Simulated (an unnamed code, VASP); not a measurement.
# Cross-check of ZrO2 (Cubic zirconia) between VASP and the unnamed code

Aim: how closely do two programs agree when they are given the same cell, functional and k mesh? The cell is taken from a series of runs on this material, whose earlier steps may have relaxed, scaled, displaced or heated it; both programs get it as it stands.

Calculated with the unnamed code; plane waves, with VASP 6.6.1 beside it; LDA.

## (1) The starting structure

It takes space group I4/mmm (No. 139, tetragonal). The conventional cell has a = 3.625 Å, b = 3.625 Å, c = 4.988 Å, α = 90.00°, β = 90.00°, γ = 90.00°. Nearest to O lie 4 Zr at 2.20 Å. Nearest to Zr lie 8 O at 2.20 Å. Farther neighbours and most contacts between anions are not listed.

## (2) the unnamed code: zone-centre phonons, LDA

The unnamed code runs on its PAW soft_1 files.

Second derivatives magnify differences that forces hide, and they need a tight electronic threshold.

File input.yaml:

```yaml
crystal:
  lattice:
    - [0.0, 2.5635016107, 2.4940149168]
    - [2.5635016107, 0.0, 2.4940149168]
    - [2.5635016107, 2.5635016107, 0.0]
  atoms:
    - { symbol: O, position: [0.25, 0.25, 0.25] }
    - { symbol: O, position: [0.75, 0.75, 0.75] }
    - { symbol: Zr, position: [0.0, 0.0, 0.0] }
kpoints:
  mp_grid: { grid: [8, 8, 8] }
hamiltonian:
  xc: lda
  pseudopotentials: { kind: paw, paw: { folder: soft_1 }, xc_functional: pbe }
scf:
  occupations: { method: fixed }
output:
  eigenvalues: true
phonons:
  method: dfpt
  dielectric: true
  rigid_motions: translations
```

Command:

```sh
> dft run input.yaml --threads 4 --pin off --max-ram 10240MiB --backend cpu --events-out ev --progress --plain --runs-dir out
```

Numbers of over 12 decimals in the logs are rounded to 6 here.

Output:

```text
Engine: dft, x86_64-unknown-linux-gnu
Pseudopotentials: kind: paw
Pseudopotential: O, paw, valence charge 6, recommended cutoff 420 eV (normal), soft_1/O.paw
Pseudopotential: Zr, paw, valence charge 12, recommended cutoff 420 eV (normal), soft_1/Zr.paw
Functional definition: SPW92
  exchange = slater_x
  correlation = pw_c
Crystal: 3 atoms, lattice volume = 32.779 Å³
Basis set: ecut = 420 eV, 629 PW (Γ), exchange–correlation on 60×60×60 points (8 copies of the dense FFT grid, shifted against one another)
Bands: 16, of which v1, the nominal top of the filled ones, is band 12 counted from 1 (11 counted from 0)
Symmetry: 16 space group operations
k-points: 260 of 512 (irreducible under 1 space group operation, time reversal used)
Non-local potential: O, projectors of the file, l = 0: 2, l = 1: 2, l = 2: 1
Non-local potential: Zr, projectors of the file, l = 0: 3, l = 1: 2, l = 2: 2, l = 3: 1
PAW form: soft (Blöchl's): semilocal exchange-correlation on the pseudo side does not see the compensation charge
PAW frozen core: O, regenerated for the run's functional, and the local potential with it (the file was generated under x = pbe(κ = 0.804, μ = 0.219515), c = pbe(β = 0.066725))
PAW frozen core: Zr, regenerated for the run's functional, and the local potential with it (the file was generated under x = pbe(κ = 0.804, μ = 0.219515), c = pbe(β = 0.066725))
PAW one-centre angular grid: O, 110 points (default); XC on 64 Gauss nodes
PAW one-centre angular grid: Zr, 590 points (default); XC on 64 Gauss nodes
Initial density: superposition of atomic densities (chi_scale 0.1, normalization cell, long waves kept (reshape's long-wave potential 0.00 eV rms))
Initial wavefunctions: pseudopotential atomic-orbital guess
Functional: x = slater, c = lda
SCF iter   1: F=—  HF=-5193.672471 eV  |F-HF|=—  |Δ(HF+E_count)|=         —  Δρ=5.31e-2  dr2=8.38e-1  ethr=3.10e-3  ⟨swp⟩=4.0  Hψ=18391  notcnv=0  defer=520
preconditioner: auto → none  [insulator: Δε(μ)=3.276 eV  Ē_g=17.343 eV  n_scr=14 (ndim 8)  ℏωp=30.4 eV  f_vac=0.000  ε∞_Penn≈4.1]
SCF iter   2: F=—  HF=-5193.550319 eV  |F-HF|=—  |Δ(HF+E_count)|=   1.22e-1  Δρ=3.40e-2  dr2=1.99e-1  ethr=3.10e-3  ⟨swp⟩=2.9  Hψ=8637  notcnv=0  defer=520
SCF iter   3: F=—  HF=-5193.549745 eV  |F-HF|=—  |Δ(HF+E_count)|=   5.74e-4  Δρ=1.74e-2  dr2=1.12e-1  ethr=8.27e-4  ⟨swp⟩=2.0  Hψ=6643  notcnv=0  defer=520
SCF iter   4: F=—  HF=-5193.529566 eV  |F-HF|=—  |Δ(HF+E_count)|=   2.02e-2  Δρ=2.38e-3  dr2=8.44e-4  ethr=4.68e-4  ⟨swp⟩=2.0  Hψ=6276  notcnv=0  defer=520
SCF iter   5: F=—  HF=-5193.529945 eV  |F-HF|=—  |Δ(HF+E_count)|=   3.79e-4  Δρ=3.14e-4  dr2=1.03e-5  ethr=3.52e-6  ⟨swp⟩=2.0  Hψ=8016  notcnv=0  defer=520
SCF iter   6: F=—  HF=-5193.529950 eV  |F-HF|=—  |Δ(HF+E_count)|=   4.28e-6  Δρ=6.67e-5  dr2=2.01e-6  ethr=4.29e-8  ⟨swp⟩=2.0  Hψ=7007  notcnv=0  defer=32
SCF iter   7: F=—  HF=-5193.529949 eV  |F-HF|=—  |Δ(HF+E_count)|=   4.90e-7  Δρ=1.14e-5  dr2=4.87e-8  ethr=8.38e-9  ⟨swp⟩=2.9  Hψ=7059  notcnv=0
SCF iter   8: F=—  HF=-5193.529949 eV  |F-HF|=—  |Δ(HF+E_count)|=   1.13e-8  Δρ=8.98e-7  dr2=3.03e-10  ethr=2.03e-10  ⟨swp⟩=2.7  Hψ=7023  notcnv=0
SCF iter   9: F=-5193.529949 eV  HF=-5193.529949 eV  |F-HF|=2.73e-12  |Δ(HF+E_count)|=  7.00e-11  Δρ=1.12e-7  dr2=9.67e-13  ethr=1.00e-12  ⟨swp⟩=7.4  Hψ=23402  notcnv=0
SCF 1 converged in 9 iterations: F = -5193.529949 eV  dr2 = 9.67e-13
  greatest PAW one-centre occupation: 0.994 electrons in one spin orbital (limit 2), on the Zr atom at site 2 (counted from 0), in its partial waves of l = 0
NSCF: frozen V_eff on 3 k-points
DFPT response loops at Γ: preconditioner auto → none (the input reference at scf.mixing.eps_inf says where Resta's filter doesn't serve); β = 0.50; Broyden in place of MSR1
SCF converged after 9 iterations
Free energy (F): -5193.529949 eV
Harris-Foulkes:  -5193.529949 eV  (|F-HF|=2.73e-12)
Internal energy: -5193.529949 eV  (E = F + TS)
E sigma→0 (E₀):  -5193.529949 eV
Fermi energy:    12.039673 eV
--- Per-component energies (eV) ---
  E_band       = -66.403612
  E_kinetic    = 653.455465
  E_local      = -1110.577103  (includes V_loc(G=0)·N_el)
  E_nonlocal   = 184.126629
  E_hartree    = 378.895061
  E_xc         = -296.388075
  E_vxc        = -366.135336  (∫ρ·V_xc dr)
  E_paw        = -3161.466740  (= ΣΔE_a)
  E_vpaw       = -185.064999  (= ΣTr[D̂ρ^β])
  E_aug_tail   = 0.001592  (compensation charges beyond the density's cutoff)
  E_ewald      = -1842.141022
  E_core_change = 0.564243  (= ΣΔE_core)
  E_smearing   = -0.000000  (= −TS)
  E_closure    = 0.000000  (closes the sum)
  Σ components = -5193.529949   (vs F -5193.529949, Δ=0.00e0)
--- Band table (eV; the first three rows and the last of 260) ---
  k-point 0: bands = [... 8 lower, 6.5372, 11.1718, 11.1718, 11.5323, 14.9645, 15.2039, 18.2646, 21.2819]
  k-point 1: bands = [... 8 lower, 6.9559, 10.8320, 10.8913, 11.1977, 15.2835, 15.4853, 18.7327, 20.7424]
  k-point 2: bands = [... 8 lower, 7.9616, 10.1435, 10.4224, 10.6114, 15.7688, 15.8557, 18.6055, 20.6059]
  k-point 259: bands = [... 8 lower, 9.2545, 9.3177, 10.1652, 10.1837, 15.7084, 15.8117, 17.9908, 20.3473]
--- Phonons (Γ-DFPT): 4 representative perturbations + reference, on 260 of 512 k-points (Σ response iterations 12) ---
  k mesh reduced under 1 symmetry operation, with k and −k counted as one. Each operation leaves every solved perturbation unchanged. A smaller set is not considered because the run solves the response to a homogeneous field
  ASR residual: 2.894e-5 → 0.000e0 eV/Å²; symmetrization residual: 4.483e-6 eV/Å²
  ASR residual per site (eV/Å²): 2.89e-5 2.89e-5 1.59e-5
  Γ frequencies (cm⁻¹): 0.00 0.00 0.00 222.89 222.89 226.49 536.26 536.26 582.73
  ε∞ (high-frequency dielectric tensor):
        5.908765     0.000000     0.000000
        0.000000     5.908765     0.000000
        0.000000     0.000000     5.725386
  ε⁰ (static dielectric tensor: ions relaxed, cell fixed):
       48.786613     0.000000     0.000000
        0.000000    48.786613    -0.000000
        0.000000    -0.000000    44.763477
  ε⁰ − ε∞ (ionic part):
       42.877848     0.000000     0.000000
        0.000000    42.877848    -0.000000
        0.000000    -0.000000    39.038091
  softest optical mode at Γ: 222.89 cm⁻¹; the repairs (sum rule, projections) moved no ω² at Γ by more than (1.09 cm⁻¹)²
  Born effective charges Z* (e; rows j = field, columns β = displacement):
    site 0:
        -2.89885    0.00000    0.00000
         0.00000   -2.89885    0.00000
         0.00000   -0.00000   -2.81070
    site 1:
        -2.89885    0.00000    0.00000
         0.00000   -2.89885   -0.00000
         0.00000   -0.00000   -2.81070
    site 2:
         5.79771    0.00000    0.00000
         0.00000    5.79771   -0.00000
         0.00000    0.00000    5.62141
  Z* charge neutrality: 9.818e-7 e pre-enforcement
  k-mesh period / interband length: 28.6 Å / 1.38 Å = 20.77 at k = (0.0000, 0.0000, 0.0000), direct gap 3.432 eV — 14 or more, which is no proof of convergence
  optical modes at Γ without the LO–TO term, one row a degenerate level:
      ω (cm⁻¹)  modes    IR ((D/Å)²/amu)
        222.89      2            65.4732
        226.49      1            30.7759
        536.26      2             0.0000
        582.73      1             0.0000
  optical modes at Γ + LO–TO along q̂ = [1.0000, 0.0000, 0.0000]:
      ω (cm⁻¹)  modes    IR ((D/Å)²/amu)
        222.89      1            32.7366
        226.49      1            30.7759
[...]
optical modes at Γ + LO–TO along q̂ = [0.0000, 1.0000, 0.0000]:
      ω (cm⁻¹)  modes    IR ((D/Å)²/amu)
[...]
226.49      1            30.7759
        536.26      2             0.0000
        582.73      1             0.0000
        640.45      1            32.7366
  optical modes at Γ + LO–TO along q̂ = [0.0000, 0.0000, 1.0000]:
      ω (cm⁻¹)  modes    IR ((D/Å)²/amu)
        222.89      2            65.4732
        536.26      2             0.0000
        582.73      1             0.0000
        633.29      1            30.7759
```

Run time: 93 s. Hardware: 4 threads of Intel Xeon at 2.50GHz (Skylake/Cascade Lake), shared host; peak memory 0.79 GiB.

(Part 1 of 3 ends here.)

[Lines on the potential files, build, host, timing and source positions are cut from VASP's logs without a mark.]

[Logs are printed without paths, hosts, clocks, repeated set-up lines and the standing remarks that a program may print on its own settings, such as how far it seeks lower states.]

[Hosts, paths, dates, database ids (printed as entryN), source tags and the programs' standing remarks are cut or masked in the printed files.]

[VASP runs that did not converge can be left out without a line of their own.]
